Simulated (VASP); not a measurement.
# RbLuS2 (P1) in VASP: single point with PBEsol

Aim: the single point of RbLuS2 with PBEsol.

All numbers are computed with VASP 6.6.1; they aren't measurements. Logs are shortened: lines on timing, memory, paths and dates and some standing lists are left out, and cuts for length are marked.

## Step 1: The cell of the first run

The typed cell holds 4 atoms: a = 7.954 Å, b = 7.954 Å, c = 7.954 Å, α = 29.06°, β = 29.06°, γ = 29.06°.

## Step 2: Single point, PBEsol

Input file INCAR:

```
PREC     = Accurate       # precision mode
ENCUT    = 520            # plane-wave cutoff, eV
EDIFF    = 1E-6           # SCF threshold, eV
ISMEAR   = -1             # smearing method
SIGMA    = 0.08           # smearing width, eV
LREAL    = False          # projectors in reciprocal space
LASPH    = True           # aspherical terms in the spheres
NELM     = 100            # most SCF steps
ALGO     = Normal         # electronic algorithm
ISIF     = 2              # what is computed and relaxed
LWAVE    = False          # write WAVECAR
LCHARG   = False          # write CHGCAR
GGA      = PS             # functional
NBANDS   = 31             # bands
```

Input file KPOINTS:

```
regular mesh
0
Gamma
  6 6 6
```

Input file POSCAR:

```
RbLuS2
1.0
    1.9955000000      1.1521024622      7.6126666667
   -1.9955000000      1.1521024622      7.6126666667
    0.0000000000     -2.3042049243      7.6126666667
Rb Lu S
1 1 2
Direct
   -0.0117657327      0.0553823505     -0.0283439144
    0.5051380213      0.4817418800      0.5069895268
    0.2278659498      0.2043931360      0.2473793676
    0.7754587735      0.7476081095      0.7900374168
```

Potentials or basis: VASP PAW PBE potentials, release 64 (Rb_sv, Lu, S).

Launch:

```sh
$ cat potpaw_PBE.64/Rb_sv/POTCAR potpaw_PBE.64/Lu/POTCAR potpaw_PBE.64/S/POTCAR > POTCAR
$ mpirun -np 1 vasp_std > vasp.out
```

OUTCAR:

```text
PREC = Accurate
   ENCUT = 520
   EDIFF = 1E-6
   ISMEAR = -1
   LREAL = False
   LASPH = True
   NELM = 100
   ISIF = 2
   GGA = PS

 ion  position               nearest neighbor table
   1  0.988  0.055  0.972-   4 3.06   4 3.30   3 3.32   4 3.37   3 3.41   3 3.61   2 4.24   2 4.27
                             2 4.44   2 4.48   2 4.64   2 4.67
   2  0.505  0.482  0.507-   4 2.65   3 2.69   3 2.69   4 2.69   4 2.71   3 2.74   1 4.24   1 4.27
                             1 4.44   1 4.48   1 4.64   1 4.67
   3  0.228  0.204  0.247-   2 2.69   2 2.69   2 2.74   1 3.32   1 3.41   1 3.61
   4  0.775  0.748  0.790-   2 2.65   2 2.69   2 2.71   1 3.06   1 3.30   1 3.37

  LATTYP: Found a trigonal (rhomboedric) cell.
 ALAT       =     7.9537446597
 COS(alpha) =     0.8741103081

  Lattice vectors:

 A1 = (   1.9955000000,   1.1521024622,   7.6126666667)
 A2 = (  -1.9955000000,   1.1521024622,   7.6126666667)
 A3 = (   0.0000000000,  -2.3042049243,   7.6126666667)

Analysis of symmetry for initial positions (statically):
=====================================================================
 Subroutine PRICEL returns:
 Original cell was already a primitive cell.

 Routine SETGRP: Setting up the symmetry group for a
 trigonal (rhombohedral) supercell.

 Subroutine GETGRP returns: Found  1 space group operations
 (whereof  1 operations were pure point group operations)
 out of a pool of 12 trial point group operations.

The static configuration has the point symmetry C_1 .

Analysis of symmetry for dynamics (positions and initial velocities):
=====================================================================
 Subroutine PRICEL returns:
 Original cell was already a primitive cell.

 Routine SETGRP: Setting up the symmetry group for a
 trigonal (rhombohedral) supercell.

 Subroutine GETGRP returns: Found  1 space group operations
 (whereof  1 operations were pure point group operations)
 out of a pool of 12 trial point group operations.

The dynamic configuration has the point symmetry C_1 .

 Subroutine INISYM returns: Found  1 space group operations
 (whereof  1 operations are pure point group operations),
 and found     1 'primitive' translations

----------------------------------------------------------------------------------------

                                     Primitive cell

  volume of cell :     105.0101

  direct lattice vectors                    reciprocal lattice vectors
     1.995500000  1.152102462  7.612666667     0.250563768  0.144663059  0.043786671
    -1.995500000  1.152102462  7.612666667    -0.250563768  0.144663059  0.043786671
     0.000000000 -2.304204924  7.612666667     0.000000000 -0.289326118  0.043786671

  length of vectors
     7.953744660  7.953744660  7.953744660     0.292620702  0.292620702  0.292620702

  position of ions in fractional coordinates (direct lattice)
     0.988234267  0.055382350  0.971656086
     0.505138021  0.481741880  0.506989527
     0.227865950  0.204393136  0.247379368
     0.775458773  0.747608109  0.790037417

  ion indices of the primitive-cell ions
   primitive index   ion index
                 1           1
                 2           2
                 3           3
                 4           4

----------------------------------------------------------------------------------------

 KPOINTS: regular mesh

Automatic generation of k-mesh.
 Grid dimensions read from file:
 generate k-points for:    6    6    6

 Generating k-lattice:

  Cartesian coordinates                     Fractional coordinates (reciprocal lattice)
     0.041760628  0.024110510  0.007297779     0.166666667 -0.000000000  0.000000000
    -0.041760628  0.024110510  0.007297779    -0.000000000  0.166666667  0.000000000
     0.000000000 -0.048221020  0.007297779    -0.000000000 -0.000000000  0.166666667

  Length of vectors
     0.048770117  0.048770117  0.048770117

  Shift w.r.t. Gamma in fractional coordinates (k-lattice)
     0.000000000  0.000000000  0.000000000

 Subroutine IBZKPT returns following result:
 ===========================================

 Found    112 irreducible k-points:

 Following reciprocal coordinates:
            Coordinates               Weight
  0.000000  0.000000  0.000000      1.000000
  0.166667  0.000000  0.000000      2.000000
  0.000000  0.166667  0.000000      2.000000
  0.000000  0.000000  0.166667      2.000000
  0.333333  0.000000  0.000000      2.000000
  0.000000  0.333333  0.000000      2.000000
[... 16 lines left out ...]
 -0.166667  0.500000  0.000000      2.000000
  0.166667  0.000000  0.500000      2.000000
 [... further k-points ...]
   k-points           NKPTS =    112   k-points in BZ     NKDIM =    112   number of bands    NBANDS=     31
   number of dos      NEDOS =    301   number of ions     NIONS =      4
   total plane-waves  NPLWV = 216000
   dimension x,y,z NGX =    60 NGY =   60 NGZ =   60
   dimension x,y,z NGXF=   120 NGYF=  120 NGZF=  120
   ions per type =               1   1   2
   NGX,Y,Z   is equivalent  to a cutoff of  12.54, 12.54, 12.54 a.u.
   NGXF,Y,Z  is equivalent  to a cutoff of  25.08, 25.08, 25.08 a.u.
 SYSTEM =  unknown system
   PREC   = accura    normal or accurate (medium, high low for compatibility)
   ISTART =      0    job   : 0-new  1-cont  2-samecut
   ICHARG =      2    charge: 1-file 2-atom 10-const
   ISPIN  =      1    spin polarized calculation?
   LNONCOLLINEAR =      F non collinear calculations
   LSORBIT =      F    spin-orbit coupling
   LASPH  =      T    aspherical Exc in radial PAW
   ENCUT  =  520.0 eV  38.22 Ry    6.18 a.u.  14.79 14.79 14.79*2*pi/ulx,y,z
   NELM   =    100;   NELMIN=  2; NELMDL= -5     # of ELM steps
   EDIFF  = 0.1E-05   stopping-criterion for ELM
   LREAL  =      F    real-space projection
   EDIFFG = 0.1E-04   stopping-criterion for IOM
   NSW    =      0    number of steps for IOM
   IBRION =     -1    ionic relax: 0-MD 1-quasi-New 2-CG
   NFREE  =      0    steps in history (QN), initial steepest desc. (CG)
   ISIF   =      2    stress and relaxation
   ISYM   =      2    0-nonsym 1-usesym 2-fastsym
   POTIM  = 0.5000    time-step for ionic-motion
   TEBEG  =    0.0;   TEEND  =   0.0 temperature during run
   PSTRESS=    0.0 pullay stress
   NELECT =      46.0000    total number of electrons
   NUPDOWN=      -1.0000    fix difference up-down
   EMIN   =  10.00;   EMAX   =-10.00  energy-range for DOS
   EFERMI =   0.00;   METHOD = LEGACY
   ISMEAR =    -1;   SIGMA  =   0.08  broadening in eV -4-tet -1-fermi 0-gaus
   EFERMI_NEDOS =   21; number of points for ismear=-14 and -15
   IALGO  =     38    algorithm
   IMIX   =      4    mixing-type and parameters
     AMIX     =   0.40;   BMIX     =  1.00
     AMIX_MAG =   1.60;   BMIX_MAG =  1.00
  volume/ion in A,a.u.               =      26.25       177.16
  Fermi-wavevector in a.u.,A,eV,Ry     =   1.243323  2.349539 21.032579  1.545851
  Thomas-Fermi vector in A             =   2.377638
   LORBIT       =      0    0 simple, 1 ext, 2 COOP (PROOUT), +10 PAW based schemes
   GGA     = PS    functional components
   LHFCALC =     F    Hartree Fock is set to
   AEXX    =    0.0000 exact exchange contribution
   IVDW    =     0    specifies the selected vdW correction
   LEPSILON=     F    determine dielectric tensor
   LRPA    =     F    only Hartree local field effects (RPA)
 non-spin polarized calculation
  energy-cutoff  :      520.00
  volume of cell :      105.01
 maximum number of plane-waves:      2851
   NGX = 29   NGY = 29   NGZ = 29

 number of electron      46.0000002 magnetization

 Free energy of the ion-electron system (eV)
  ---------------------------------------------------
  ext. energy  EPLUGINS =         0.00000000
  ---------------------------------------------------
  free energy    TOTEN  =       -22.01107621 eV

  energy without entropy =      -22.01107606  energy(sigma->0) =      -22.01107614

 E-fermi :   2.8641     XC(G=0):  -9.3839

 val. band max:        1.7276944005   @ k =   0.0000   0.0000   0.0000
 cond. band min:       3.9332182374   @ k =   0.5000   0.0000   0.5000
 fundamental gap:      2.2055238369
 Fermi energy:         2.8641306284

 k-point     1 :       0.0000    0.0000    0.0000
  band No.  band energies     occupation
      1     -53.2063      2.00000
      2     -24.3851      2.00000
      3     -23.9575      2.00000
      4     -23.8344      2.00000
      5     -23.8310      2.00000
      6     -10.1306      2.00000
[... 23 lines left out ...]
     30       7.6479      0.00000
     31       8.1758      0.00000

 k-point     2 :       0.1667    0.0000    0.0000
  band No.  band energies     occupation
      1     -53.2056      2.00000
      2     -24.3702      2.00000
      3     -23.9512      2.00000
      4     -23.8639      2.00000
      5     -23.8398      2.00000
      6      -9.9800      2.00000
[... 23 lines left out ...]
     30       7.8329      0.00000
     31       8.8381      0.00000

 k-point     3 :       0.0000    0.1667    0.0000
  band No.  band energies     occupation
      1     -53.2056      2.00000
      2     -24.3701      2.00000
      3     -23.9512      2.00000
      4     -23.8629      2.00000
      5     -23.8406      2.00000
      6      -9.9842      2.00000
[... 23 lines left out ...]
     30       7.8415      0.00000
     31       8.8001      0.00000

 k-point     4 :       0.0000    0.0000    0.1667
  band No.  band energies     occupation
      1     -53.2056      2.00000
      2     -24.3702      2.00000
      3     -23.9512      2.00000
      4     -23.8658      2.00000
      5     -23.8378      2.00000
      6      -9.9808      2.00000
[... 635 lines left out ...]
     30       8.7095      0.00000
     31       8.9590      0.00000

 k-point    23 :      -0.1667    0.5000    0.0000
  band No.  band energies     occupation
      1     -53.2035      2.00000
      2     -24.3248      2.00000
      3     -23.9414      2.00000
      4     -23.9301      2.00000
      5     -23.8770      2.00000
      6      -9.6358      2.00000
[... 23 lines left out ...]
     30       8.6908      0.00000
     31       8.9448      0.00000

 k-point    24 :       0.1667    0.0000    0.5000
  band No.  band energies     occupation
      1     -53.2035      2.00000
      2     -24.3250      2.00000
      3     -23.9422      2.00000
      4     -23.9316      2.00000
      5     -23.8748      2.00000
      6      -9.6190      2.00000
[... 23 lines left out ...]
     30       8.5014      0.00000
     31       8.9477      0.00000

 [... further k-points ...]
[... 5 lines left out ...]
  --------------------------------------------------------------------------------------
  -------------------------------------------------------------------------------------
  Total       -0.4860840     -0.6607541      0.0125748     -0.0887370      0.1953882     -0.3226009
  in kB       -7.4163632    -10.0813701      0.1918579     -1.3538939      2.9811103     -4.9220413
  external PRESSURE =      -5.7686251 kB  Pullay stress =       0.0000000 kB

 VOLUME and BASIS-vectors are now :
 -----------------------------------------------------------------------------
  energy-cutoff  :      520.00
  volume of cell :      105.01
      direct lattice vectors                 reciprocal lattice vectors
     1.995500000  1.152102462  7.612666667     0.250563768  0.144663059  0.043786671
    -1.995500000  1.152102462  7.612666667    -0.250563768  0.144663059  0.043786671
     0.000000000 -2.304204924  7.612666667     0.000000000 -0.289326118  0.043786671

 POSITION                                       TOTAL-FORCE (eV/Angst)
 -----------------------------------------------------------------------------------
      1.86151     -1.03654     15.34160         0.246251     -0.210816     -0.482847
      0.04669     -0.03122     11.37233         0.007135     -0.159155      0.550000
      0.04684     -0.07201      5.17386        -0.025808      0.147503      0.202507
      0.05558     -0.06568     17.60889        -0.227579      0.222468     -0.269660
 -----------------------------------------------------------------------------------
    total drift:                                0.000037     -0.000061     -0.001224

  FREE ENERGIE OF THE ION-ELECTRON SYSTEM (eV)
  ---------------------------------------------------
  free  energy   TOTEN  =       -22.0110762126 eV

  energy  without entropy=      -22.0110760620  energy(sigma->0) =      -22.01107614
```

Run time: 9.5 min. Hardware: 1 thread of Intel Xeon 6975P-C (Granite Rapids), shared host; peak memory 0.75 GiB.

What came out:

| Quantity | Value |
| --- | --- |
| Free energy | -22.0111 eV |
| Pressure | -0.6 GPa |
| Largest force | 0.582 eV/Å |
| Band gap on the k mesh | 2.21 eV, indirect (least direct gap 2.93 eV) |

Forces on the atoms (eV/Å):
```
Rb   0.246 -0.211 -0.483
Lu   0.007 -0.159  0.550
S   -0.026  0.148  0.203
S   -0.228  0.222 -0.270
```

Stress tensor (GPa, compression positive):
```
-0.74 -0.14 -0.49
-0.14 -1.01  0.30
-0.49  0.30  0.02
```

Caveat: the PAW data sets were made with another functional, which shifts forces and pressure a little; spin-orbit coupling is left out, which moves the levels of the heavy elements.
